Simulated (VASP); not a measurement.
# LuAs (Fm-3m) in VASP: single point with LDA

Aim: the single point of LuAs with LDA.

Program: VASP 6.6.1. These are calculated values, not measurements. Logs are shortened: lines on timing, memory, paths and dates and some standing lists are left out, and cuts for length are marked.

### 1 The cell of the first run

The structure is cubic, space group Fm-3m (No. 225). Conventional cell: a = 5.676 Å, b = 5.676 Å, c = 5.676 Å, α = 90.00°, β = 90.00°, γ = 90.00°. Within 3.7 Å of Lu (site symmetry m-3m) lie 6 As at 2.84 Å. As (site symmetry m-3m) has 6 Lu at 2.84 Å within 3.7 Å.

### 2 Single point, LDA

INCAR

```
PREC     = Accurate       # precision mode
ENCUT    = 520            # plane-wave cutoff, eV
EDIFF    = 1E-7           # SCF threshold, eV
ISMEAR   = 1              # smearing method
SIGMA    = 0.05           # smearing width, eV
LREAL    = False          # projectors in reciprocal space
LASPH    = True           # aspherical terms in the spheres
NELM     = 80             # most SCF steps
ALGO     = Normal         # electronic algorithm
ISIF     = 2              # what is computed and relaxed
LWAVE    = False          # write WAVECAR
LCHARG   = False          # write CHGCAR
GGA      = CA             # functional
NBANDS   = 22             # bands
```

KPOINTS

```
regular mesh
0
Gamma
  7 7 7
```

POSCAR

```
LuAs
1.0
    0.0000000000      2.8381910000      2.8381910000
    2.8381910000      0.0000000000      2.8381910000
    2.8381910000      2.8381910000      0.0000000000
Lu As
1 1
Direct
    0.5000000000      0.5000000000      0.5000000000
    0.0000000000      0.0000000000      0.0000000000
```

Potentials or basis: VASP PAW PBE potentials, release 64 (Lu, As).

On the command line:

```console
$ cat potpaw_PBE.64/Lu/POTCAR potpaw_PBE.64/As/POTCAR > POTCAR
$ mpirun -np 1 vasp_std > vasp.out
```

OUTCAR:

```text
PREC = Accurate
   ENCUT = 520
   EDIFF = 1E-7
   ISMEAR = 1
   LREAL = False
   LASPH = True
   NELM = 80
   ISIF = 2
   GGA = CA

 ion  position               nearest neighbor table
   1  0.500  0.500  0.500-   2 2.84   2 2.84   2 2.84   2 2.84   2 2.84   2 2.84
   2  0.000  0.000  0.000-   1 2.84   1 2.84   1 2.84   1 2.84   1 2.84   1 2.84

  LATTYP: Found a face centered cubic cell.
 ALAT       =     5.6763820000

  Lattice vectors:

 A1 = (   0.0000000000,   2.8381910000,   2.8381910000)
 A2 = (   2.8381910000,   0.0000000000,   2.8381910000)
 A3 = (   2.8381910000,   2.8381910000,   0.0000000000)

Analysis of symmetry for initial positions (statically):
=====================================================================
 Subroutine PRICEL returns:
 Original cell was already a primitive cell.

 Routine SETGRP: Setting up the symmetry group for a
 face centered cubic supercell.

 Subroutine GETGRP returns: Found 48 space group operations
 (whereof 48 operations were pure point group operations)
 out of a pool of 48 trial point group operations.

The static configuration has the point symmetry O_h .

Analysis of symmetry for dynamics (positions and initial velocities):
=====================================================================
 Subroutine PRICEL returns:
 Original cell was already a primitive cell.

 Routine SETGRP: Setting up the symmetry group for a
 face centered cubic supercell.

 Subroutine GETGRP returns: Found 48 space group operations
 (whereof 48 operations were pure point group operations)
 out of a pool of 48 trial point group operations.

The dynamic configuration has the point symmetry O_h .

 Subroutine INISYM returns: Found 48 space group operations
 (whereof 48 operations are pure point group operations),
 and found     1 'primitive' translations

----------------------------------------------------------------------------------------

                                     Primitive cell

  volume of cell :      45.7251

  direct lattice vectors                    reciprocal lattice vectors
     0.000000000  2.838191000  2.838191000    -0.176168552  0.176168552  0.176168552
     2.838191000  0.000000000  2.838191000     0.176168552 -0.176168552  0.176168552
     2.838191000  2.838191000  0.000000000     0.176168552  0.176168552 -0.176168552

  length of vectors
     4.013808205  4.013808205  4.013808205     0.305132884  0.305132884  0.305132884

  position of ions in fractional coordinates (direct lattice)
[... 72 lines left out ...]
   ENCUT  =  520.0 eV  38.22 Ry    6.18 a.u.   7.46  7.46  7.46*2*pi/ulx,y,z
   NELM   =     80;   NELMIN=  2; NELMDL= -5     # of ELM steps
   EDIFF  = 0.1E-06   stopping-criterion for ELM
   LREAL  =      F    real-space projection
   EDIFFG = 0.1E-05   stopping-criterion for IOM
   NSW    =      0    number of steps for IOM
   IBRION =     -1    ionic relax: 0-MD 1-quasi-New 2-CG
   NFREE  =      0    steps in history (QN), initial steepest desc. (CG)
   ISIF   =      2    stress and relaxation
   ISYM   =      2    0-nonsym 1-usesym 2-fastsym
   POTIM  = 0.5000    time-step for ionic-motion
   TEBEG  =    0.0;   TEEND  =   0.0 temperature during run
   PSTRESS=    0.0 pullay stress
   NELECT =      30.0000    total number of electrons
   NUPDOWN=      -1.0000    fix difference up-down
   EMIN   =  10.00;   EMAX   =-10.00  energy-range for DOS
   EFERMI =   0.00;   METHOD = LEGACY
   ISMEAR =     1;   SIGMA  =   0.05  broadening in eV -4-tet -1-fermi 0-gaus
   EFERMI_NEDOS =   21; number of points for ismear=-14 and -15
   IALGO  =     38    algorithm
   IMIX   =      4    mixing-type and parameters
     AMIX     =   0.40;   BMIX     =  1.00
     AMIX_MAG =   1.60;   BMIX_MAG =  1.00
  volume/ion in A,a.u.               =      22.86       154.28
  Fermi-wavevector in a.u.,A,eV,Ry     =   1.422537  2.688206 27.532914  2.023612
  Thomas-Fermi vector in A             =   2.543230
   LORBIT       =      0    0 simple, 1 ext, 2 COOP (PROOUT), +10 PAW based schemes
   GGA     = CA    functional components
   LHFCALC =     F    Hartree Fock is set to
   AEXX    =    0.0000 exact exchange contribution
   IVDW    =     0    specifies the selected vdW correction
   LEPSILON=     F    determine dielectric tensor
   LRPA    =     F    only Hartree local field effects (RPA)
 non-spin polarized calculation
 Methfessel and Paxton  Order N= 1 SIGMA  =   0.05
  energy-cutoff  :      520.00
  volume of cell :       45.73
 maximum number of plane-waves:      1248
 NGX is ok and might be reduce to    30
   NGX = 15   NGY = 15   NGZ = 15

 number of electron      30.0000006 magnetization

 Free energy of the ion-electron system (eV)
  ---------------------------------------------------
  ext. energy  EPLUGINS =         0.00000000
  ---------------------------------------------------
  free energy    TOTEN  =       -13.53954381 eV

  energy without entropy =      -13.53918293  energy(sigma->0) =      -13.53942352

 E-fermi :   3.2414     XC(G=0): -11.0526

 val. band max:        3.2258210462   @ k =   0.1429   0.1429   0.0000
 cond. band min:       3.4560937797   @ k =   0.2857   0.2857   0.0000
 fundamental gap:      0.2302727335
 Fermi energy:         3.2413981343

 k-point     1 :       0.0000    0.0000    0.0000
  band No.  band energies     occupation
      1     -52.3767      2.00000
      2     -23.2070      2.00000
      3     -23.2070      2.00000
      4     -23.2070      2.00000
      5      -8.1388      2.00000
      6      -1.5071      2.00000
[... 489 lines left out ...]
     21      11.4696      0.00000
     22      13.2614      0.00000

------------------------ aborting loop because EDIFF is reached ----------------------------------------

  FORCE on cell =-STRESS in cart. coord.  units (eV):
  Direction    XX          YY          ZZ          XY          YZ          ZX
  --------------------------------------------------------------------------------------
  -------------------------------------------------------------------------------------
  Total       -1.3797905     -1.3797905     -1.3797905      0.0000000      0.0000000      0.0000000
  in kB      -48.3469291    -48.3469291    -48.3469291      0.0000000      0.0000000      0.0000000
  external PRESSURE =     -48.3469291 kB  Pullay stress =       0.0000000 kB

 VOLUME and BASIS-vectors are now :
 -----------------------------------------------------------------------------
  energy-cutoff  :      520.00
  volume of cell :       45.73
      direct lattice vectors                 reciprocal lattice vectors
     0.000000000  2.838191000  2.838191000    -0.176168552  0.176168552  0.176168552
     2.838191000  0.000000000  2.838191000     0.176168552 -0.176168552  0.176168552
     2.838191000  2.838191000  0.000000000     0.176168552  0.176168552 -0.176168552

 POSITION                                       TOTAL-FORCE (eV/Angst)
 -----------------------------------------------------------------------------------
      2.83819      2.83819      2.83819         0.000000     -0.000000      0.000000
      0.00000      0.00000      0.00000        -0.000000      0.000000     -0.000000
 -----------------------------------------------------------------------------------
    total drift:                                0.000000     -0.000000      0.000000

  FREE ENERGIE OF THE ION-ELECTRON SYSTEM (eV)
  ---------------------------------------------------
  free  energy   TOTEN  =       -13.5395438116 eV

  energy  without entropy=      -13.5391829264  energy(sigma->0) =      -13.53942352
```

OSZICAR:

```text
N       E                     dE             d eps       ncg     rms          rms(c)
DAV:   1     0.129164160356E+03    0.12916E+03   -0.12013E+04  1192   0.424E+03
DAV:   2    -0.180565781386E+01   -0.13097E+03   -0.12387E+03  1042   0.475E+02
DAV:   3    -0.134809212532E+02   -0.11675E+02   -0.11506E+02  1196   0.829E+01
DAV:   4    -0.140574370252E+02   -0.57652E+00   -0.57149E+00  1340   0.152E+01
DAV:   5    -0.140701954280E+02   -0.12758E-01   -0.12756E-01  1118   0.197E+00    0.630E+00
DAV:   6    -0.135817170846E+02    0.48848E+00   -0.10372E+00  1402   0.367E+01    0.303E+00
DAV:   7    -0.135453641126E+02    0.36353E-01   -0.28751E-01  1142   0.360E+00    0.110E+00
DAV:   8    -0.135396481775E+02    0.57159E-02   -0.30509E-02  1384   0.207E+00    0.162E-01
DAV:   9    -0.135395016879E+02    0.14649E-03   -0.12812E-03  1344   0.504E-01    0.781E-02
DAV:  10    -0.135395475954E+02   -0.45908E-04   -0.24415E-04  1108   0.103E-01    0.289E-02
DAV:  11    -0.135395441066E+02    0.34889E-05   -0.35384E-05  1242   0.385E-02    0.692E-03
DAV:  12    -0.135395438142E+02    0.29238E-06   -0.22695E-06  1122   0.130E-02    0.366E-03
DAV:  13    -0.135395438116E+02    0.25293E-08   -0.29197E-07  1160   0.507E-03
   1 F= -.13539544E+02 E0= -.13539424E+02  d E =-.360885E-03
```

stdout:

```text
POSCAR found type information on POSCAR LuAs
 POSCAR found :  2 types and       2 ions
 scaLAPACK will be used
 -----------------------------------------------------------------------------
|                                                                             |
|                                                                             |
|     You enforced a specific xc type in the INCAR file but a different       |
|     I HOPE YOU KNOW WHAT YOU ARE DOING!                                     |
|                                                                             |
 -----------------------------------------------------------------------------

 LDA part: xc-table for (Slater(with rela. corr.)+CA(PZ))
 , standard interpolation
 POSCAR, INCAR and KPOINTS ok, starting setup
 FFT: planning ... GRIDC
 FFT: planning ... GRID_SOFT
 FFT: planning ... GRID
 WAVECAR not read
 entering main loop
```

Wall time 35 s (1 thread of Intel Xeon 8259CL, shared host); peak memory 0.17 GiB.

Results:

- Free energy: -13.5395 eV
- Pressure: -4.8 GPa
- Band gap on the k mesh: zero (band 15 reaches 4.09 eV, above the bottom of band 16 at 2.92 eV)

Caveat: the PAW data sets were made with another functional, which shifts forces and pressure a little; spin-orbit coupling is left out, which moves the levels of the heavy elements.
